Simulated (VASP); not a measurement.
# YTe (R-3m) in VASP: further runs, part 2 of 2

VASP 6.6.1. The steps go on from the part before.

## (4) Single point, PBEsol

Contents of INCAR:

```
SYSTEM = YTe
PREC = Accurate ; ENCUT = 520
EDIFF = 1E-7 ; ISMEAR = 0
SIGMA = 0.15 ; LREAL = .FALSE.
LASPH = .TRUE. ; NELM = 100
ALGO = Normal ; ISIF = 2
LWAVE = .FALSE. ; LCHARG = .FALSE.
GGA = PS ; NBANDS = 16
```

Contents of KPOINTS:

```
Automatic mesh
0
G
  16 16 16
  0 0 0
```

Contents of POSCAR:

```
YTe
1.0
    1.6125349020      4.0313372549      4.0313372549
    4.0313372549      1.6125349020      4.0313372549
    4.0313372549      4.0313372549      1.6125349020
Y Te
1 1
Direct
    0.0000000000      0.0000000000      0.0000000000
    0.5000000000      0.5000000000      0.5000000000
```

Potentials or basis: VASP PAW PBE potentials, release 64 (Y_sv, Te).

Started as:

```sh
$ cat potpaw_PBE.64/Y_sv/POTCAR potpaw_PBE.64/Te/POTCAR > POTCAR
$ mpirun -np 1 vasp_std > vasp.out
```

OUTCAR:

```text
SYSTEM = YTe
   PREC = Accurate
   ENCUT = 520
   EDIFF = 1E-7
   ISMEAR = 0
   LREAL = .FALSE.
   LASPH = .TRUE.
   NELM = 100
   ISIF = 2
   GGA = PS

 ion  position               nearest neighbor table
   1  0.000  0.000  0.000-   2 3.42   2 3.42   2 3.42   2 3.42   2 3.42   2 3.42
   2  0.500  0.500  0.500-   1 3.42   1 3.42   1 3.42   1 3.42   1 3.42   1 3.42

  LATTYP: Found a trigonal (rhomboedric) cell.
 ALAT       =     5.9248315534
 COS(alpha) =     0.8333333333

  Lattice vectors:

 A1 = (   1.6125349020,   4.0313372549,   4.0313372549)
 A2 = (   4.0313372549,   1.6125349020,   4.0313372549)
 A3 = (   4.0313372549,   4.0313372549,   1.6125349020)

Analysis of symmetry for initial positions (statically):
=====================================================================
 Subroutine PRICEL returns:
 Original cell was already a primitive cell.

 Routine SETGRP: Setting up the symmetry group for a
 trigonal (rhombohedral) supercell.

 Subroutine GETGRP returns: Found 12 space group operations
 (whereof 12 operations were pure point group operations)
 out of a pool of 12 trial point group operations.

The static configuration has the point symmetry D_3d.

Analysis of symmetry for dynamics (positions and initial velocities):
=====================================================================
 Subroutine PRICEL returns:
 Original cell was already a primitive cell.

 Routine SETGRP: Setting up the symmetry group for a
 trigonal (rhombohedral) supercell.

 Subroutine GETGRP returns: Found 12 space group operations
 (whereof 12 operations were pure point group operations)
 out of a pool of 12 trial point group operations.

The dynamic configuration has the point symmetry D_3d.

 Subroutine INISYM returns: Found 12 space group operations
 (whereof 12 operations are pure point group operations),
 and found     1 'primitive' translations

----------------------------------------------------------------------------------------

                                     Primitive cell

  volume of cell :      56.6058

  direct lattice vectors                    reciprocal lattice vectors
     1.612534902  4.031337255  4.031337255    -0.241166184  0.172261560  0.172261560
     4.031337255  1.612534902  4.031337255     0.172261560 -0.241166184  0.172261560
     4.031337255  4.031337255  1.612534902     0.172261560  0.172261560 -0.241166184

  length of vectors
     5.924831553  5.924831553  5.924831553     0.342796176  0.342796176  0.342796176

  position of ions in fractional coordinates (direct lattice)
     0.000000000  0.000000000  0.000000000
     0.500000000  0.500000000  0.500000000

  ion indices of the primitive-cell ions
   primitive index   ion index
                 1           1
                 2           2

----------------------------------------------------------------------------------------

 KPOINTS: Automatic mesh

Automatic generation of k-mesh.
 Grid dimensions read from file:
 generate k-points for:   16   16   16

 Generating k-lattice:

  Cartesian coordinates                     Fractional coordinates (reciprocal lattice)
    -0.015072887  0.010766348  0.010766348     0.062500000  0.000000000  0.000000000
     0.010766348 -0.015072887  0.010766348     0.000000000  0.062500000  0.000000000
     0.010766348  0.010766348 -0.015072887     0.000000000  0.000000000  0.062500000

  Length of vectors
     0.021424761  0.021424761  0.021424761

  Shift w.r.t. Gamma in fractional coordinates (k-lattice)
     0.000000000  0.000000000  0.000000000

 Subroutine IBZKPT returns following result:
 ===========================================

 Found    417 irreducible k-points:

 Following reciprocal coordinates:
            Coordinates               Weight
  0.000000  0.000000  0.000000      1.000000
  0.062500  0.000000  0.000000      6.000000
  0.125000  0.000000  0.000000      6.000000
  0.187500  0.000000  0.000000      6.000000
  0.250000  0.000000  0.000000      6.000000
  0.312500  0.000000  0.000000      6.000000
[... 16 lines left out ...]
 -0.125000  0.062500  0.000000     12.000000
 -0.062500  0.062500  0.000000      6.000000
 [... further k-points ...]
   k-points           NKPTS =    417   k-points in BZ     NKDIM =    417   number of bands    NBANDS=     16
   number of dos      NEDOS =    301   number of ions     NIONS =      2
   total plane-waves  NPLWV = 110592
   dimension x,y,z NGX =    48 NGY =   48 NGZ =   48
   dimension x,y,z NGXF=    96 NGYF=   96 NGZF=   96
   ions per type =               1   1
   NGX,Y,Z   is equivalent  to a cutoff of  13.47, 13.47, 13.47 a.u.
   NGXF,Y,Z  is equivalent  to a cutoff of  26.94, 26.94, 26.94 a.u.
 SYSTEM =  YTe
   PREC   = accura    normal or accurate (medium, high low for compatibility)
   ISTART =      0    job   : 0-new  1-cont  2-samecut
   ICHARG =      2    charge: 1-file 2-atom 10-const
   ISPIN  =      1    spin polarized calculation?
   LNONCOLLINEAR =      F non collinear calculations
   LSORBIT =      F    spin-orbit coupling
   LASPH  =      T    aspherical Exc in radial PAW
   ENCUT  =  520.0 eV  38.22 Ry    6.18 a.u.  11.02 11.02 11.02*2*pi/ulx,y,z
   NELM   =    100;   NELMIN=  2; NELMDL= -5     # of ELM steps
   EDIFF  = 0.1E-06   stopping-criterion for ELM
   LREAL  =      F    real-space projection
   EDIFFG = 0.1E-05   stopping-criterion for IOM
   NSW    =      0    number of steps for IOM
   IBRION =     -1    ionic relax: 0-MD 1-quasi-New 2-CG
   NFREE  =      0    steps in history (QN), initial steepest desc. (CG)
   ISIF   =      2    stress and relaxation
   ISYM   =      2    0-nonsym 1-usesym 2-fastsym
   POTIM  = 0.5000    time-step for ionic-motion
   TEBEG  =    0.0;   TEEND  =   0.0 temperature during run
   PSTRESS=    0.0 pullay stress
   NELECT =      17.0000    total number of electrons
   NUPDOWN=      -1.0000    fix difference up-down
   EMIN   =  10.00;   EMAX   =-10.00  energy-range for DOS
   EFERMI =   0.00;   METHOD = LEGACY
   ISMEAR =     0;   SIGMA  =   0.15  broadening in eV -4-tet -1-fermi 0-gaus
   EFERMI_NEDOS =   21; number of points for ismear=-14 and -15
   IALGO  =     38    algorithm
   IMIX   =      4    mixing-type and parameters
     AMIX     =   0.40;   BMIX     =  1.00
     AMIX_MAG =   1.60;   BMIX_MAG =  1.00
  volume/ion in A,a.u.               =      28.30       191.00
  Fermi-wavevector in a.u.,A,eV,Ry     =   1.096320  2.071745 16.353088  1.201918
  Thomas-Fermi vector in A             =   2.232660
   LORBIT       =      0    0 simple, 1 ext, 2 COOP (PROOUT), +10 PAW based schemes
   GGA     = PS    functional components
   LHFCALC =     F    Hartree Fock is set to
   AEXX    =    0.0000 exact exchange contribution
   IVDW    =     0    specifies the selected vdW correction
   LEPSILON=     F    determine dielectric tensor
   LRPA    =     F    only Hartree local field effects (RPA)
 non-spin polarized calculation
 Gauss-broadening in eV      SIGMA  =   0.15
  energy-cutoff  :      520.00
  volume of cell :       56.61
 maximum number of plane-waves:      1546
 NGX is ok and might be reduce to    48
   NGX = 23   NGY = 23   NGZ = 23

 number of electron      17.0000000 magnetization

 Free energy of the ion-electron system (eV)
  ---------------------------------------------------
  ext. energy  EPLUGINS =         0.00000000
  ---------------------------------------------------
  free energy    TOTEN  =       -11.33030000 eV

  energy without entropy =      -11.31221087  energy(sigma->0) =      -11.32125544

 E-fermi :   6.1523     XC(G=0): -10.1403

 val. band max:        6.1501932765   @ k =  -0.4375   0.3125   0.2500
 cond. band min:       6.1527224290   @ k =  -0.1875  -0.4375   0.0625
 fundamental gap:      0.0025291525
 Fermi energy:         6.1522766710

 k-point     1 :       0.0000    0.0000    0.0000
  band No.  band energies     occupation
      1     -36.7518      2.00000
      2     -16.8729      2.00000
      3     -16.3944      2.00000
      4     -16.3944      2.00000
      5      -6.9003      2.00000
      6       1.8260      2.00000
[... 8 lines left out ...]
     15      14.0018      0.00000
     16      14.4204      0.00000
[... 419 lines left out ...]
 k-point    24 :      -0.0625    0.0625    0.0000
  band No.  band energies     occupation
      1     -36.7433      2.00000
      2     -16.8602      2.00000
      3     -16.4727      2.00000
      4     -16.4128      2.00000
      5      -6.7251      2.00000
      6       1.9028      2.00000
[... 8 lines left out ...]
     15      14.4661      0.00000
     16      14.7872      0.00000

 [... further k-points ...]

------------------------ aborting loop because EDIFF is reached ----------------------------------------

  FORCE on cell =-STRESS in cart. coord.  units (eV):
  Direction    XX          YY          ZZ          XY          YZ          ZX
  --------------------------------------------------------------------------------------
  -------------------------------------------------------------------------------------
  Total       -0.6893501     -0.6893501     -0.6893501     -2.0482326     -2.0482326     -2.0482326
  in kB      -19.5114388    -19.5114388    -19.5114388    -57.9733937    -57.9733937    -57.9733937
  external PRESSURE =     -19.5114388 kB  Pullay stress =       0.0000000 kB

 VOLUME and BASIS-vectors are now :
 -----------------------------------------------------------------------------
  energy-cutoff  :      520.00
  volume of cell :       56.61
      direct lattice vectors                 reciprocal lattice vectors
     1.612534902  4.031337255  4.031337255    -0.241166184  0.172261560  0.172261560
     4.031337255  1.612534902  4.031337255     0.172261560 -0.241166184  0.172261560
     4.031337255  4.031337255  1.612534902     0.172261560  0.172261560 -0.241166184

 POSITION                                       TOTAL-FORCE (eV/Angst)
 -----------------------------------------------------------------------------------
      0.00000      0.00000      0.00000         0.000000     -0.000000      0.000000
      4.83760      4.83760      4.83760        -0.000000      0.000000     -0.000000
 -----------------------------------------------------------------------------------
    total drift:                               -0.000000     -0.000000     -0.000000

  FREE ENERGIE OF THE ION-ELECTRON SYSTEM (eV)
  ---------------------------------------------------
  free  energy   TOTEN  =       -11.3302999992 eV

  energy  without entropy=      -11.3122108721  energy(sigma->0) =      -11.32125544
```

OSZICAR:

```text
N       E                     dE             d eps       ncg     rms          rms(c)
DAV:   1     0.533410296881E+02    0.53341E+02   -0.74978E+03 13344   0.936E+02
DAV:   2    -0.853867891655E+01   -0.61880E+02   -0.58813E+02 18400   0.190E+02
DAV:   3    -0.114850585197E+02   -0.29464E+01   -0.29109E+01 18144   0.301E+01
DAV:   4    -0.115696409402E+02   -0.84582E-01   -0.84531E-01 17392   0.529E+00
DAV:   5    -0.115713269762E+02   -0.16860E-02   -0.16860E-02 17904   0.650E-01    0.194E+01
DAV:   6    -0.113818887016E+02    0.18944E+00   -0.23781E-01 15720   0.299E+00    0.136E+01
DAV:   7    -0.113633503851E+02    0.18538E-01   -0.36082E-01 15400   0.325E+00    0.197E+00
DAV:   8    -0.113318149088E+02    0.31535E-01   -0.50846E-02 15888   0.110E+00    0.771E-01
DAV:   9    -0.113303366966E+02    0.14782E-02   -0.97453E-03 14608   0.649E-01    0.107E-01
DAV:  10    -0.113303108062E+02    0.25890E-04   -0.49017E-04 17088   0.132E-01    0.431E-02
DAV:  11    -0.113302991920E+02    0.11614E-04   -0.49760E-05 15784   0.474E-02    0.274E-02
DAV:  12    -0.113303004558E+02   -0.12638E-05   -0.45163E-06 14520   0.160E-02    0.700E-03
DAV:  13    -0.113303000393E+02    0.41651E-06   -0.41081E-07 16160   0.480E-03    0.149E-03
DAV:  14    -0.113302999992E+02    0.40048E-07   -0.18707E-08  7944   0.932E-04
   1 F= -.11330300E+02 E0= -.11321255E+02  d E =-.180891E-01
```

stdout:

```text
POSCAR found type information on POSCAR Y Te
 POSCAR found :  2 types and       2 ions
 scaLAPACK will be used
 -----------------------------------------------------------------------------
|                                                                             |
|                                                                             |
|     You enforced a specific xc type in the INCAR file but a different       |
|     I HOPE YOU KNOW WHAT YOU ARE DOING!                                     |
|                                                                             |
 -----------------------------------------------------------------------------

 LDA part: xc-table for (Slater+PW92), standard interpolation
 POSCAR, INCAR and KPOINTS ok, starting setup
 FFT: planning ... GRIDC
 FFT: planning ... GRID_SOFT
 FFT: planning ... GRID
 WAVECAR not read
 entering main loop
```

It took 8.3 min on 1 thread of Intel Xeon 6975P-C (Granite Rapids), shared host; peak memory 0.68 GiB.

Results:

```
Free energy            : -11.3303 eV
Pressure               : -2.0 GPa
Band gap on the k mesh : zero (an odd number of electrons rules out a gap without spin polarisation)
```

Stress tensor (GPa, compression positive):
```
-1.95 -5.80 -5.80
-5.80 -1.95 -5.80
-5.80 -5.80 -1.95
```

Caveat: the PAW data sets were made with another functional, which shifts forces and pressure a little; spin-orbit coupling is left out, which moves the levels of the heavy elements.

## (5) Overview

```tsv
cell	gap on the mesh (eV)	pressure (GPa)
a = 3.953 Å, angles 75.3°, 2 atoms	none	-1.8
a = 4.950 Å, angles 45.7°, 2 atoms	none	-0.9
a = 5.925 Å, angles 33.6°, 2 atoms	none	-2.0
```

Alike in all rows: task single point; level PBEsol; potentials or basis VASP PAW PBE potentials, release 64 (Y_sv, Te); no spin polarisation; k mesh 16 × 16 × 16; cutoff (eV) 520; smearing gaussian 0.15 eV.

Caveats: the PAW data sets were made with another functional, which shifts forces and pressure a little; spin-orbit coupling is left out, which moves the levels of the heavy elements.

Total energies depend on the potentials used, so only differences within one code and one set of settings carry meaning.
